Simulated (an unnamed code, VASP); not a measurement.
**PrCoO3: VASP beside the unnamed code**

Wanted: the spread between two codes on one cell, functional and k mesh.

Calculated with the unnamed code; plane waves, with VASP 6.6.1 beside it; single point at PBEsol and single point at PBEsol, DFT+U.

In doubt: a part-filled 4f shell, where there is one, can sit in one of many states, so energies may not be the lowest and differences between runs may mislead; derivatives with an open 4f shell can jump between states, which bears on forces and vibrations.

**1. Starting point**

The structure is cubic, space group Pm-3m (No. 221). Conventional cell: a = 3.780 Å, b = 3.780 Å, c = 3.780 Å, α = 90.00°, β = 90.00°, γ = 90.00°. Pr has 12 O at 2.67 Å nearest. Nearest to Co lie 6 O at 1.89 Å. Nearest to O lie 2 Co at 1.89 Å and 4 Pr at 2.67 Å. Farther neighbours and most contacts between anions are not listed.

Structure file:

```
Pr Co O
1.0
     3.78000    0.00000    0.00000
     0.00000    3.78000    0.00000
     0.00000    0.00000    3.78000
Pr Co O
1 1 3
Direct
  0.00000 0.00000 0.00000
  0.50000 0.50000 0.50000
  0.50000 0.00000 0.50000
  0.00000 0.50000 0.50000
  0.50000 0.50000 0.00000
```

**2. VASP: single point, PBEsol**

With cell and atoms fixed, the geometry can't cause a difference; cores, projectors, grids and the points listed under the comparison can.

Lines of VASP's logs that name or quote its potential files are left out.

INCAR

```
SYSTEM = PrCoO3
PREC = Accurate
ENCUT = 480
EDIFF = 1E-06
NELM = 150
ISMEAR = 0
SIGMA = 0.05
LREAL = .FALSE.
ALGO = Normal
GGA = PS
NBANDS = 30
ISPIN = 2
MAGMOM = 2 2 0 0 0
LASPH = .TRUE.
LMAXMIX = 6
AMIX = 0.2
BMIX = 1E-04
AMIX_MAG = 0.8
BMIX_MAG = 1E-04
LORBIT = 11
LWAVE = .FALSE.
LCHARG = .FALSE.
KPAR = 2
NEDOS = 1200
```

POSCAR

```
PrCoO3
1.0
    3.7800000000      0.0000000000      0.0000000000
    0.0000000000      3.7800000000      0.0000000000
    0.0000000000      0.0000000000      3.7800000000
Pr Co O
1 1 3
Direct
    0.0000000000      0.0000000000      0.0000000000
    0.5000000000      0.5000000000      0.5000000000
    0.5000000000      0.0000000000      0.5000000000
    0.0000000000      0.5000000000      0.5000000000
    0.5000000000      0.5000000000      0.0000000000
```

KPOINTS

```
Automatic mesh
0
Gamma
5 5 5
0 0 0
```

Potentials, in the order of the species: Pr, Co and O (PBE family, release 64).

On the command line:

```sh
> mpirun -np 2 vasp_std
```

Numbers of over 12 decimals in the logs are rounded to 6 here.

Log:

```text
[banner, memory and clock lines left out]
running    2 mpi-ranks, on    1 nodes
 distrk:  each k-point on    1 cores,    2 groups
 distr:  one band on    1 cores,    1 groups

 POSCAR found type information on POSCAR PrCoO
 POSCAR found :  3 types and       5 ions
|                                                                             |
|               ----> ADVICE to this user running VASP <----                  |
|                                                                             |
|     You enforced a specific xc type in the INCAR file but a different       |
|     [... a line on the potential file left out ...]
|     I HOPE YOU KNOW WHAT YOU ARE DOING!                                     |
|                                                                             |

 LDA part: xc-table for (Slater+PW92), standard interpolation
 POSCAR, INCAR and KPOINTS ok, starting setup
 FFT: planning ... GRIDC
 FFT: planning ... GRID_SOFT
 FFT: planning ... GRID
 WAVECAR not read
 entering main loop
       N       E                     dE             d eps       ncg     rms          rms(c)
DAV:   1     0.342223408378E+03    0.34222E+03   -0.17165E+04  1602   0.271E+03
DAV:   2     0.933746797684E+00   -0.34129E+03   -0.30111E+03  1824   0.437E+02
DAV:   3    -0.475940628190E+02   -0.48528E+02   -0.46455E+02  1916   0.193E+02
DAV:   4    -0.494763466295E+02   -0.18823E+01   -0.18116E+01  2126   0.306E+01
DAV:   5    -0.495532042396E+02   -0.76858E-01   -0.75760E-01  1746   0.441E+00    0.361E+01
DAV:   6    -0.604781683065E+02   -0.10925E+02   -0.19355E+02  2048   0.706E+01    0.832E+01
DAV:   7    -0.432742752612E+02    0.17204E+02   -0.87033E+01  2012   0.104E+02    0.466E+01
DAV:   8    -0.408847618892E+02    0.23895E+01   -0.37777E+00  2066   0.152E+01    0.318E+01
DAV:   9    -0.455125270599E+02   -0.46278E+01   -0.54374E+01  2030   0.312E+01    0.668E+01
DAV:  10    -0.445664854693E+02    0.94604E+00   -0.63729E-01  2112   0.571E+00    0.632E+01
DAV:  11    -0.444999086174E+02    0.66577E-01   -0.16698E-02  1988   0.111E+00    0.625E+01
DAV:  12    -0.401452064441E+02    0.43547E+01   -0.75560E+00  1888   0.269E+01    0.142E+01
DAV:  13    -0.401512542220E+02   -0.60478E-02   -0.46348E-01  2126   0.611E+00    0.144E+01
DAV:  14    -0.402692549393E+02   -0.11800E+00   -0.54517E-02  2014   0.312E+00    0.142E+01
[...]
DAV:  31    -0.404867769151E+02   -0.20924E-03   -0.42354E-04  1964   0.292E-01    0.422E-01
DAV:  32    -0.404866675539E+02    0.10936E-03   -0.52375E-04  2032   0.174E-01    0.259E-01
DAV:  33    -0.404866863179E+02   -0.18764E-04   -0.78329E-05  2084   0.829E-02    0.170E-01
DAV:  34    -0.404867257792E+02   -0.39461E-04   -0.53997E-05  1954   0.778E-02    0.108E-01
DAV:  35    -0.404867316828E+02   -0.59036E-05   -0.69455E-05  1700   0.564E-02    0.613E-02
DAV:  36    -0.404867340015E+02   -0.23187E-05   -0.72058E-06  1022   0.292E-02    0.326E-02
DAV:  37    -0.404867350139E+02   -0.10124E-05   -0.13792E-06   824   0.161E-02    0.247E-02
DAV:  38    -0.404867353880E+02   -0.37407E-06   -0.11903E-06   688   0.161E-02
   1 F= -.40486735E+02 E0= -.40479931E+02  d E =-.136092E-01  mag=     0.9123
```

From OUTCAR (step 2):

```text
ion  position               nearest neighbor table
   1  0.000  0.000  0.000-   3 2.67   4 2.67   5 2.67   3 2.67   4 2.67   4 2.67   5 2.67   4 2.67
                             3 2.67   5 2.67   3 2.67   5 2.67   2 3.27   2 3.27   2 3.27   2 3.27
   2  0.500  0.500  0.500-   3 1.89   4 1.89   5 1.89   5 1.89   3 1.89   4 1.89   1 3.27   1 3.27
                             1 3.27   1 3.27   1 3.27   1 3.27   1 3.27   1 3.27
   3  0.500  0.000  0.500-   2 1.89   2 1.89   1 2.67   1 2.67   1 2.67   1 2.67
   4  0.000  0.500  0.500-   2 1.89   2 1.89   1 2.67   1 2.67   1 2.67   1 2.67
   5  0.500  0.500  0.000-   2 1.89   2 1.89   1 2.67   1 2.67   1 2.67   1 2.67

  LATTYP: Found a simple cubic cell.
 ALAT       =     3.7800000000

 Subroutine GETGRP returns: Found 48 space group operations
 (whereof 48 operations were pure point group operations)

The static configuration has the point symmetry O_h .

 Found     10 irreducible k-points:

   k-points           NKPTS =     10   k-points in BZ     NKDIM =     10   number of bands    NBANDS=     30

   dimension x,y,z NGX =    28 NGY =   28 NGZ =   28
   dimension x,y,z NGXF=    56 NGYF=   56 NGZF=   56

   ENCUT  =  480.0 eV  35.28 Ry    5.94 a.u.   6.75  6.75  6.75*2*pi/ulx,y,z

   NELECT =      40.0000    total number of electrons

 k-points in reciprocal lattice and weights: Automatic mesh
   0.00000000  0.00000000  0.00000000       0.008
   0.20000000  0.00000000  0.00000000       0.048
   0.40000000  0.00000000  0.00000000       0.048
   0.20000000  0.20000000  0.00000000       0.096
   0.40000000  0.20000000  0.00000000       0.192
   0.40000000  0.40000000  0.00000000       0.096
   0.20000000  0.20000000  0.20000000       0.064
   0.40000000  0.20000000  0.20000000       0.192
   0.40000000  0.40000000  0.20000000       0.192
   0.40000000  0.40000000  0.40000000       0.064

 average (electrostatic) potential at core
       1 -71.7089       2 -80.8856       3 -67.5901       4 -67.5901       5 -67.5901

 E-fermi :   7.9625

 spin component 1
 k-point     1 :       0.0000    0.0000    0.0000
  band No.  band energies     occupation
    ...
     18       6.3175      1.00000
     19       6.3175      1.00000
     20       7.7203      1.00000
     21       7.7203      1.00000
     22       7.8499      0.99927
     23       8.1842      0.00000
     24       8.1843      0.00000
     25       8.1843      0.00000
     26       8.7640      0.00000
     27       8.7641      0.00000
    ...

 k-point     2 :       0.2000    0.0000    0.0000
  band No.  band energies     occupation
    ...
     17       6.3226      1.00000
     18       7.0631      1.00000
     19       7.0632      1.00000
     20       7.7190      1.00000
     21       7.8827      0.98798
     22       8.0024      0.12910
     23       8.1520      0.00000
     24       8.1521      0.00000
     25       8.5109      0.00000
     26       8.6873      0.00000
    ...

 k-point     3 :       0.4000    0.0000    0.0000
  band No.  band energies     occupation
    ...
     18       7.6746      1.00000
     19       7.6747      1.00000
     20       7.7148      1.00000
     21       7.8565      0.99864
     22       7.9375      0.75981
     23       8.1094      0.00002
     24       8.1095      0.00002
     25       8.4016      0.00000
     26       8.7306      0.00000
     27       8.7307      0.00000
    ...

 k-point     4 :       0.2000    0.2000    0.0000
  band No.  band energies     occupation
    ...
     16       5.4002      1.00000
     17       7.0382      1.00000
     18       7.0682      1.00000
     19       7.1652      1.00000
     20       7.9096      0.93243
     21       8.0140      0.07235
     22       8.0201      0.05157
     23       8.1291      0.00000
     24       8.1705      0.00000
     25       8.4802      0.00000
    ...

 k-point     5 :       0.4000    0.2000    0.0000
  band No.  band energies     occupation
    ...
     17       7.0400      1.00000
     18       7.6531      1.00000
     19       7.6947      1.00000
     20       7.8823      0.98830
     21       7.9479      0.65948
     22       8.0360      0.01870
     23       8.0965      0.00008
     24       8.2266      0.00000
     25       8.4441      0.00000
     26       8.5735      0.00000
    ...

 k-point     6 :       0.4000    0.4000    0.0000
  band No.  band energies     occupation
    ...
     18       7.7519      1.00000
     19       7.7726      1.00000
     20       7.9035      0.95243
     21       7.9359      0.77379
     22       7.9540      0.59438
     23       8.0765      0.00063
     24       8.4044      0.00000
     25       8.4096      0.00000
     26       8.4979      0.00000
     27       8.5204      0.00000
    ...

  Total       -3.2871655     -3.2871655     -3.2871655      0.0000000      0.0000000     -0.0000000
  in kB      -97.5117061    -97.5117061    -97.5117061      0.0000000      0.0000000     -0.0000000
  external PRESSURE =     -97.5117061 kB  Pullay stress =       0.0000000 kB

  energy-cutoff  :      480.00
  volume of cell :       54.01
      direct lattice vectors                 reciprocal lattice vectors
     3.780000000  0.000000000  0.000000000     0.264550265  0.000000000  0.000000000
     0.000000000  3.780000000  0.000000000     0.000000000  0.264550265  0.000000000
     0.000000000  0.000000000  3.780000000     0.000000000  0.000000000  0.264550265

 POSITION                                       TOTAL-FORCE (eV/Angst)
 -----------------------------------------------------------------------------------
      0.00000      0.00000      0.00000         0.000000      0.000000      0.000000
      1.89000      1.89000      1.89000         0.000000      0.000000      0.000000
      1.89000      0.00000      1.89000         0.000000      0.000000      0.000000
      0.00000      1.89000      1.89000         0.000000      0.000000      0.000000
      1.89000      1.89000      0.00000         0.000000      0.000000      0.000000
 -----------------------------------------------------------------------------------
    total drift:                                0.000000      0.000000      0.000000

  FREE ENERGIE OF THE ION-ELECTRON SYSTEM (eV)
  ---------------------------------------------------
  free  energy   TOTEN  =       -40.4867353880 eV

  energy  without entropy=      -40.4731262066  energy(sigma->0) =      -40.47993080

 total charge
# of ion       s       p       d       f       tot
--------------------------------------------------
    1        1.936   5.371   0.378   2.094   9.779
    2        0.428   0.683   7.336   0.000   8.447
    3        1.562   3.425   0.000   0.000   4.987
    4        1.562   3.425   0.000   0.000   4.987
    5        1.562   3.425   0.000   0.000   4.987
--------------------------------------------------
tot          7.050  16.328   7.714   2.094  33.186

 magnetization (x)
# of ion       s       p       d       f       tot
--------------------------------------------------
    1       -0.015  -0.038   0.018   1.864   1.830
    2       -0.010  -0.002  -0.895   0.000  -0.907
    3       -0.006  -0.042   0.000   0.000  -0.048
    4       -0.006  -0.042   0.000   0.000  -0.048
    5       -0.006  -0.042   0.000   0.000  -0.048
--------------------------------------------------
tot         -0.044  -0.165  -0.876   1.864   0.778

[... 6 further parts left out ...]
```

The magnetic state follows from one typed start and may not be the lowest. The k-mesh is coarse for a metal. Without U or exact exchange, f electrons of an open shell come out too delocalised. The PAW data sets were made with PBE, which is usual practice but a small mismatch for other functionals. Oxides and halides of Pr and Co are often magnetic insulators, and a metal at this level, without U or exact exchange, may be an artefact.

[end of part 1 of 2]

[Lines on the potential files, build, host, timing and source positions are cut from VASP's logs without a mark.]

[Logs are printed without paths, hosts, clocks, repeated set-up lines and the standing remarks that a program may print on its own settings, such as how far it seeks lower states.]

[Hosts, paths, dates, database ids (printed as entryN), source tags and the programs' standing remarks are cut or masked in the printed files.]
